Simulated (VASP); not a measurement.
# Ti2CCl2 in VASP: further runs

The runs below take Ti2CCl2 through single point, with PBEsol, PBEsol+U.

All numbers are computed with VASP 6.6.1; they aren't measurements. Logs are shortened: lines on timing, memory, paths and dates and some standing lists are left out, and cuts for length are marked.

### 1 The structure

The cell holds a slab with vacuum, 10 atoms: a = 3.234 Å, b = 3.234 Å, c = 29.807 Å, α = 90.00°, β = 90.00°, γ = 120.00°.

### 2 Single point, PBEsol

The input, INCAR:

```
PREC = Accurate ; ENCUT = 520
EDIFF = 1E-6 ; ISMEAR = -1
SIGMA = 0.05 ; LREAL = False
LASPH = True ; NELM = 60
ALGO = Normal ; ISIF = 2
LWAVE = False ; LCHARG = False
LDIPOL = True ; IDIPOL = 3
DIPOL = 0.5 0.5 0.500 ; GGA = PS
NBANDS = 53
```

The input, KPOINTS:

```
regular mesh
0
Gamma
  7 7 1
```

The input, POSCAR:

```
Ti2CCl2
1.0
    3.2337955393      0.0000000000      0.0000000000
   -1.6168977697      2.8005490877      0.0000000000
    0.0000000000      0.0000000000     29.8065792579
Cl Ti C
4 4 2
Direct
    0.3333333300      0.6666666600      0.2516222991
    0.6666666700      0.3333333400      0.4378077452
    0.3333333300      0.6666666600      0.5621922548
    0.6666666700      0.3333333400      0.7483777009
    0.6666666700      0.3333333400      0.3082159092
    0.3333333300      0.6666666600      0.3812141350
    0.6666666700      0.3333333400      0.6187858650
    0.3333333300      0.6666666600      0.6917840908
    0.0000000000      0.0000000000      0.3447150221
    0.0000000000      0.0000000000      0.6552849779
```

Potentials or basis: VASP PAW PBE potentials, release 64 (Cl, Ti_sv, C).

Run with:

```bash
$ cat potpaw_PBE.64/Cl/POTCAR potpaw_PBE.64/Ti_sv/POTCAR potpaw_PBE.64/C/POTCAR > POTCAR
$ mpirun -np 1 vasp_std > vasp.out
```

OUTCAR:

```text
PREC = Accurate
   ENCUT = 520
   EDIFF = 1E-6
   ISMEAR = -1
   LREAL = False
   LASPH = True
   NELM = 60
   ISIF = 2
   GGA = PS

 ion  position               nearest neighbor table
   1  0.333  0.667  0.252-   5 2.52   5 2.52   5 2.52
   2  0.667  0.333  0.438-   6 2.52   6 2.52   6 2.52
   3  0.333  0.667  0.562-   7 2.52   7 2.52   7 2.52
   4  0.667  0.333  0.748-   8 2.52   8 2.52   8 2.52
   5  0.667  0.333  0.308-   9 2.16   9 2.16   9 2.16   1 2.52   1 2.52   1 2.52   6 2.87   6 2.87
                             6 2.87
   6  0.333  0.667  0.381-   9 2.16   9 2.16   9 2.16   2 2.52   2 2.52   2 2.52   5 2.87   5 2.87
                             5 2.87
   7  0.667  0.333  0.619-  10 2.16  10 2.16  10 2.16   3 2.52   3 2.52   3 2.52   8 2.87   8 2.87
                             8 2.87
   8  0.333  0.667  0.692-  10 2.16  10 2.16  10 2.16   4 2.52   4 2.52   4 2.52   7 2.87   7 2.87
                             7 2.87
   9  0.000  0.000  0.345-   5 2.16   6 2.16   5 2.16   6 2.16   5 2.16   6 2.16
  10  0.000  0.000  0.655-   8 2.16   7 2.16   8 2.16   7 2.16   8 2.16   7 2.16

  LATTYP: Found a hexagonal cell.
 ALAT       =     3.2337955393
 C/A-ratio  =     9.2172120642

  Lattice vectors:

 A1 = (   3.2337955393,   0.0000000000,   0.0000000000)
 A2 = (  -1.6168977697,   2.8005490877,   0.0000000000)
 A3 = (   0.0000000000,   0.0000000000,  29.8065792579)

Analysis of symmetry for initial positions (statically):
=====================================================================
 Subroutine PRICEL returns:
 Original cell was already a primitive cell.

 Routine SETGRP: Setting up the symmetry group for a
 hexagonal supercell.

 Subroutine GETGRP returns: Found 12 space group operations
 (whereof 12 operations were pure point group operations)
 out of a pool of 24 trial point group operations.

The static configuration has the point symmetry D_3d.

Analysis of symmetry for dynamics (positions and initial velocities):
=====================================================================
 Subroutine PRICEL returns:
 Original cell was already a primitive cell.

 Routine SETGRP: Setting up the symmetry group for a
 hexagonal supercell.

 Subroutine GETGRP returns: Found 12 space group operations
 (whereof 12 operations were pure point group operations)
 out of a pool of 24 trial point group operations.

The dynamic configuration has the point symmetry D_3d.

 Subroutine INISYM returns: Found 12 space group operations
[... 111 lines left out ...]
   ISMEAR =    -1;   SIGMA  =   0.05  broadening in eV -4-tet -1-fermi 0-gaus
   EFERMI_NEDOS =   21; number of points for ismear=-14 and -15
   IALGO  =     38    algorithm
   IMIX   =      4    mixing-type and parameters
     AMIX     =   0.40;   BMIX     =  1.00
     AMIX_MAG =   1.60;   BMIX_MAG =  1.00
  volume/ion in A,a.u.               =      26.99       182.16
  Fermi-wavevector in a.u.,A,eV,Ry     =   1.109376  2.096416 16.744885  1.230714
  Thomas-Fermi vector in A             =   2.245914
   LORBIT       =      0    0 simple, 1 ext, 2 COOP (PROOUT), +10 PAW based schemes
   GGA     = PS    functional components
   LHFCALC =     F    Hartree Fock is set to
   AEXX    =    0.0000 exact exchange contribution
   IVDW    =     0    specifies the selected vdW correction
   LEPSILON=     F    determine dielectric tensor
   LRPA    =     F    only Hartree local field effects (RPA)
 non-spin polarized calculation
  energy-cutoff  :      520.00
  volume of cell :      269.94
 maximum number of plane-waves:      7350
   NGX = 13   NGY = 13   NGZ =111

 dipolmoment           0.000000      0.000000      0.000000 electrons x Angstroem

 number of electron      83.9999963 magnetization

 dipolmoment           0.000000      0.000000     -0.000000 electrons x Angstroem

 Free energy of the ion-electron system (eV)
  ---------------------------------------------------
  ext. energy  EPLUGINS =         0.00000000
  ---------------------------------------------------
  free energy    TOTEN  =       -75.18773836 eV

  energy without entropy =      -75.16191839  energy(sigma->0) =      -75.17482837

 E-fermi :   2.1405     XC(G=0):  -6.5988

 val. band max:        2.0926041121   @ k =   0.1429   0.1429   0.0000
 cond. band min:       2.2625963797   @ k =   0.1429   0.0000   0.0000
 fundamental gap:      0.1699922677
 Fermi energy:         2.1405362705

 k-point     1 :       0.0000    0.0000    0.0000
  band No.  band energies     occupation
      1     -55.1246      2.00000
      2     -55.1246      2.00000
      3     -55.0474      2.00000
      4     -55.0474      2.00000
      5     -31.7165      2.00000
      6     -31.7165      2.00000
[... 437 lines left out ...]
     52       4.3236      0.00000
     53       5.3959      0.00000

------------------------ aborting loop because EDIFF is reached ----------------------------------------

 vacuum level on the upper side and lower side of the slab       (xc-potential included)        -0.169        -0.169

  FORCE on cell =-STRESS in cart. coord.  units (eV):
  Direction    XX          YY          ZZ          XY          YZ          ZX
  --------------------------------------------------------------------------------------
  -------------------------------------------------------------------------------------
  Total       -4.9155564     -4.9155564     -4.0850021      0.0000000      0.0000000     -0.0000000
  in kB      -29.1753035    -29.1753035    -24.2457141      0.0000000      0.0000000     -0.0000000
  external PRESSURE =     -27.5321070 kB  Pullay stress =       0.0000000 kB

 VOLUME and BASIS-vectors are now :
 -----------------------------------------------------------------------------
  energy-cutoff  :      520.00
  volume of cell :      269.94
      direct lattice vectors                 reciprocal lattice vectors
     3.233795539  0.000000000  0.000000000     0.309234145  0.178536417  0.000000000
    -1.616897770  2.800549088  0.000000000     0.000000000  0.357072834  0.000000000
     0.000000000  0.000000000 29.806579258     0.000000000  0.000000000  0.033549640

 POSITION                                       TOTAL-FORCE (eV/Angst)
 -----------------------------------------------------------------------------------
     -0.00000      1.86703      7.50000        -0.000000      0.000000      0.430966
      1.61690      0.93352     13.04955        -0.000000      0.000000     -0.428260
     -0.00000      1.86703     16.75703         0.000000     -0.000000      0.428260
      1.61690      0.93352     22.30658        -0.000000     -0.000000     -0.430966
      1.61690      0.93352      9.18686         0.000000     -0.000000     -0.181125
     -0.00000      1.86703     11.36269         0.000000      0.000000      0.182182
      1.61690      0.93352     18.44389         0.000000     -0.000000     -0.182182
     -0.00000      1.86703     20.61972        -0.000000      0.000000      0.181125
      0.00000      0.00000     10.27478        -0.000000      0.000000     -0.001067
      0.00000      0.00000     19.53180        -0.000000      0.000000      0.001067
 -----------------------------------------------------------------------------------
    total drift:                                0.000000     -0.000000     -0.000000

  FREE ENERGIE OF THE ION-ELECTRON SYSTEM (eV)
  ---------------------------------------------------
  free  energy   TOTEN  =       -75.1877383563 eV

  energy  without entropy=      -75.1619183873  energy(sigma->0) =      -75.17482837

 vacuum level on the upper side and lower side of the slab         6.585         6.585
```

OSZICAR:

```text
N       E                     dE             d eps       ncg     rms          rms(c)
DAV:   1     0.108238924605E+04    0.10824E+04   -0.41495E+04   912   0.157E+03
DAV:   2     0.842666567151E+02   -0.99812E+03   -0.96129E+03   931   0.475E+02
DAV:   3    -0.737127148286E+02   -0.15798E+03   -0.15414E+03  1279   0.171E+02
DAV:   4    -0.914087679452E+02   -0.17696E+02   -0.17643E+02  1304   0.506E+01
[... 17 lines left out ...]
DAV:  22    -0.751877144237E+02   -0.79312E-05   -0.96269E-07   715   0.275E-03    0.146E-03
DAV:  23    -0.751877229285E+02   -0.85047E-05   -0.15175E-07   592   0.172E-03    0.671E-04
DAV:  24    -0.751877337254E+02   -0.10797E-04   -0.39590E-07   635   0.152E-03    0.566E-04
DAV:  25    -0.751877374178E+02   -0.36924E-05   -0.16281E-07   632   0.165E-03    0.387E-04
DAV:  26    -0.751877383563E+02   -0.93845E-06   -0.54523E-08   552   0.878E-04
   1 F= -.75187738E+02 E0= -.75174828E+02  d E =-.258200E-01
```

stdout:

```text
POSCAR found type information on POSCAR ClTiC
 POSCAR found :  3 types and      10 ions
 scaLAPACK will be used
 -----------------------------------------------------------------------------
|                                                                             |
|                                                                             |
|     You enforced a specific xc type in the INCAR file but a different       |
|     I HOPE YOU KNOW WHAT YOU ARE DOING!                                     |
|                                                                             |
 -----------------------------------------------------------------------------

 LDA part: xc-table for (Slater+PW92), standard interpolation
 POSCAR, INCAR and KPOINTS ok, starting setup
 FFT: planning ... GRIDC
 FFT: planning ... GRID_SOFT
 FFT: planning ... GRID
 WAVECAR not read
 entering main loop
```

Run time: 3 min. Hardware: 1 thread of Intel Xeon Platinum 8375C at 2.90GHz (Ice Lake), shared host; peak memory 0.39 GiB.

What came out:

```yaml
Free_energy: -75.1877 eV
Largest_force: 0.431 eV/Å
Band_gap_on_the_k_mesh: none (metal or under the smearing width)
```

Forces in eV/Å, atoms in the order of the input:
```
Cl   0.000  0.000  0.431
Cl   0.000  0.000 -0.428
Cl   0.000  0.000  0.428
Cl   0.000  0.000 -0.431
Ti   0.000  0.000 -0.181
Ti   0.000  0.000  0.182
Ti   0.000  0.000 -0.182
Ti   0.000  0.000  0.181
C    0.000  0.000 -0.001
C    0.000  0.000  0.001
```

Caveat: the PAW data sets were made with another functional, which shifts forces and pressure a little; semilocal functionals often make such compounds metallic where correlation or magnetic order opens a gap, which also shifts bond lengths.

### 3 Single point, PBEsol+U

The input, INCAR:

```
PREC = Accurate ; ENCUT = 520
EDIFF = 1E-6 ; ISMEAR = -1
SIGMA = 0.05 ; LREAL = False
LASPH = True ; NELM = 60
ALGO = Normal ; ISIF = 2
LWAVE = False ; LCHARG = False
LMAXMIX = 4 ; LDAU = True
LDAUTYPE = 2 ; LDAUL = -1 2 -1
LDAUU = 0 2 0 ; LDAUJ = 0 0 0
LDAUPRINT = 1 ; LDIPOL = True
IDIPOL = 3 ; DIPOL = 0.5 0.5 0.500
GGA = PS ; NBANDS = 53
```

KPOINTS is that of step 2.

POSCAR is that of step 2.

Potentials or basis: VASP PAW PBE potentials, release 64 (Cl, Ti_sv, C).

Run with:

```bash
$ cat potpaw_PBE.64/Cl/POTCAR potpaw_PBE.64/Ti_sv/POTCAR potpaw_PBE.64/C/POTCAR > POTCAR
$ mpirun -np 1 vasp_std > vasp.out
```

Wall time 2.6 min (1 thread of Intel Xeon Platinum 8375C at 2.90GHz (Ice Lake), shared host); peak memory 0.4 GiB.

Results (log left out):

```
Free energy            : -68.9748 eV
Largest force          : 0.291 eV/Å
Band gap on the k mesh : none (metal or under the smearing width)
```

Forces in eV/Å, atoms in the order of the input:
```
Cl   0.000  0.000  0.264
Cl   0.000  0.000 -0.261
Cl   0.000  0.000  0.261
Cl   0.000  0.000 -0.264
Ti   0.000  0.000 -0.290
Ti   0.000  0.000  0.291
Ti   0.000  0.000 -0.291
Ti   0.000  0.000  0.290
C    0.000  0.000 -0.001
C    0.000  0.000  0.001
```

Levels at points of the mesh, in eV from the Fermi level:
```csv
k point,band 38,band 39,band 40,band 41,band 42,band 43,band 44,band 45,band 46,band 47
"(0.00, 0.00, 0.00)",-2.23,-2.22,-2.22,-0.23,-0.23,-0.23,-0.23,0.43,0.45,1.46
```

Eigenvalues of the final occupation matrices:
```csv
site,spin,trace,eigenvalues
site 5 d,1,0.95,0.16 0.19 0.19 0.20 0.20
site 5 d,2,0.95,0.16 0.19 0.19 0.20 0.20
site 6 d,1,0.95,0.16 0.19 0.19 0.20 0.20
site 6 d,2,0.95,0.16 0.19 0.19 0.20 0.20
site 7 d,1,0.95,0.16 0.19 0.19 0.20 0.20
site 7 d,2,0.95,0.16 0.19 0.19 0.20 0.20
site 8 d,1,0.95,0.16 0.19 0.19 0.20 0.20
site 8 d,2,0.95,0.16 0.19 0.19 0.20 0.20
```

Caveat: the PAW data sets were made with another functional, which shifts forces and pressure a little; U without spin polarisation on a metal has little footing.

### 4 Single point, PBEsol+U

INCAR, as its differences from that of step 3:

```diff
@@ -8,3 +8,3 @@
 LDAUTYPE = 2 ; LDAUL = -1 2 -1
-LDAUU = 0 2 0 ; LDAUJ = 0 0 0
+LDAUU = 0 3 0 ; LDAUJ = 0 0 0
 LDAUPRINT = 1 ; LDIPOL = True
```

KPOINTS is that of step 3.

POSCAR is that of step 3.

Run with:

```bash
$ cat potpaw_PBE.64/Cl/POTCAR potpaw_PBE.64/Ti_sv/POTCAR potpaw_PBE.64/C/POTCAR > POTCAR
$ mpirun -np 1 vasp_std > vasp.out
```

Wall time 2.6 min (1 thread of Intel Xeon Platinum 8375C at 2.90GHz (Ice Lake), shared host); peak memory 0.4 GiB.

It converged, with:

| Quantity | Value |
| --- | --- |
| Free energy | -65.9314 eV |
| Largest force | 0.347 eV/Å |
| Band gap on the k mesh | none (metal or under the smearing width) |

Forces on the atoms (eV/Å):
```
Cl   0.000  0.000  0.178
Cl   0.000  0.000 -0.176
Cl   0.000  0.000  0.176
Cl   0.000  0.000 -0.178
Ti   0.000  0.000 -0.346
Ti   0.000  0.000  0.347
Ti   0.000  0.000 -0.347
Ti   0.000  0.000  0.346
C    0.000  0.000 -0.001
C    0.000  0.000  0.001
```

Levels at points of the mesh, in eV from the Fermi level:
```csv
k point,band 40,band 41,band 42,band 43,band 44,band 45
"(0.00, 0.00, 0.00)",-2.29,-0.23,-0.23,-0.23,-0.23,0.46
```

Eigenvalues of the final occupation matrices:
```tsv
site	spin	trace	eigenvalues
site 5 d	1	0.93	0.16 0.19 0.19 0.20 0.20
site 5 d	2	0.93	0.16 0.19 0.19 0.20 0.20
site 6 d	1	0.93	0.16 0.19 0.19 0.20 0.20
site 6 d	2	0.93	0.16 0.19 0.19 0.20 0.20
site 7 d	1	0.93	0.16 0.19 0.19 0.20 0.20
site 7 d	2	0.93	0.16 0.19 0.19 0.20 0.20
site 8 d	1	0.93	0.16 0.19 0.19 0.20 0.20
site 8 d	2	0.93	0.16 0.19 0.19 0.20 0.20
```

Caveat: the PAW data sets were made with another functional, which shifts forces and pressure a little; U without spin polarisation on a metal has little footing.

### 5 Summary

```csv
level,U,gap on the mesh (eV),largest force (eV/Å)
PBEsol,-,none,0.43
PBEsol+U,Ti d U = 2 eV,none,0.29
PBEsol+U,Ti d U = 3 eV,none,0.35
```

Alike in all rows: task single point; potentials or basis VASP PAW PBE potentials, release 64 (Cl, Ti_sv, C); no spin polarisation; cell as given; k mesh 7 × 7 × 1; cutoff (eV) 520; smearing fermi-dirac 0.05 eV.

Every run on the cell as given and a fine mesh finds a metal.

Caveats: the PAW data sets were made with another functional, which shifts forces and pressure a little; U without spin polarisation on a metal has little footing (some runs); semilocal functionals often make such compounds metallic where correlation or magnetic order opens a gap, which also shifts bond lengths (some runs).

Total energies depend on the potentials used, so only differences within one code and one set of settings carry meaning.
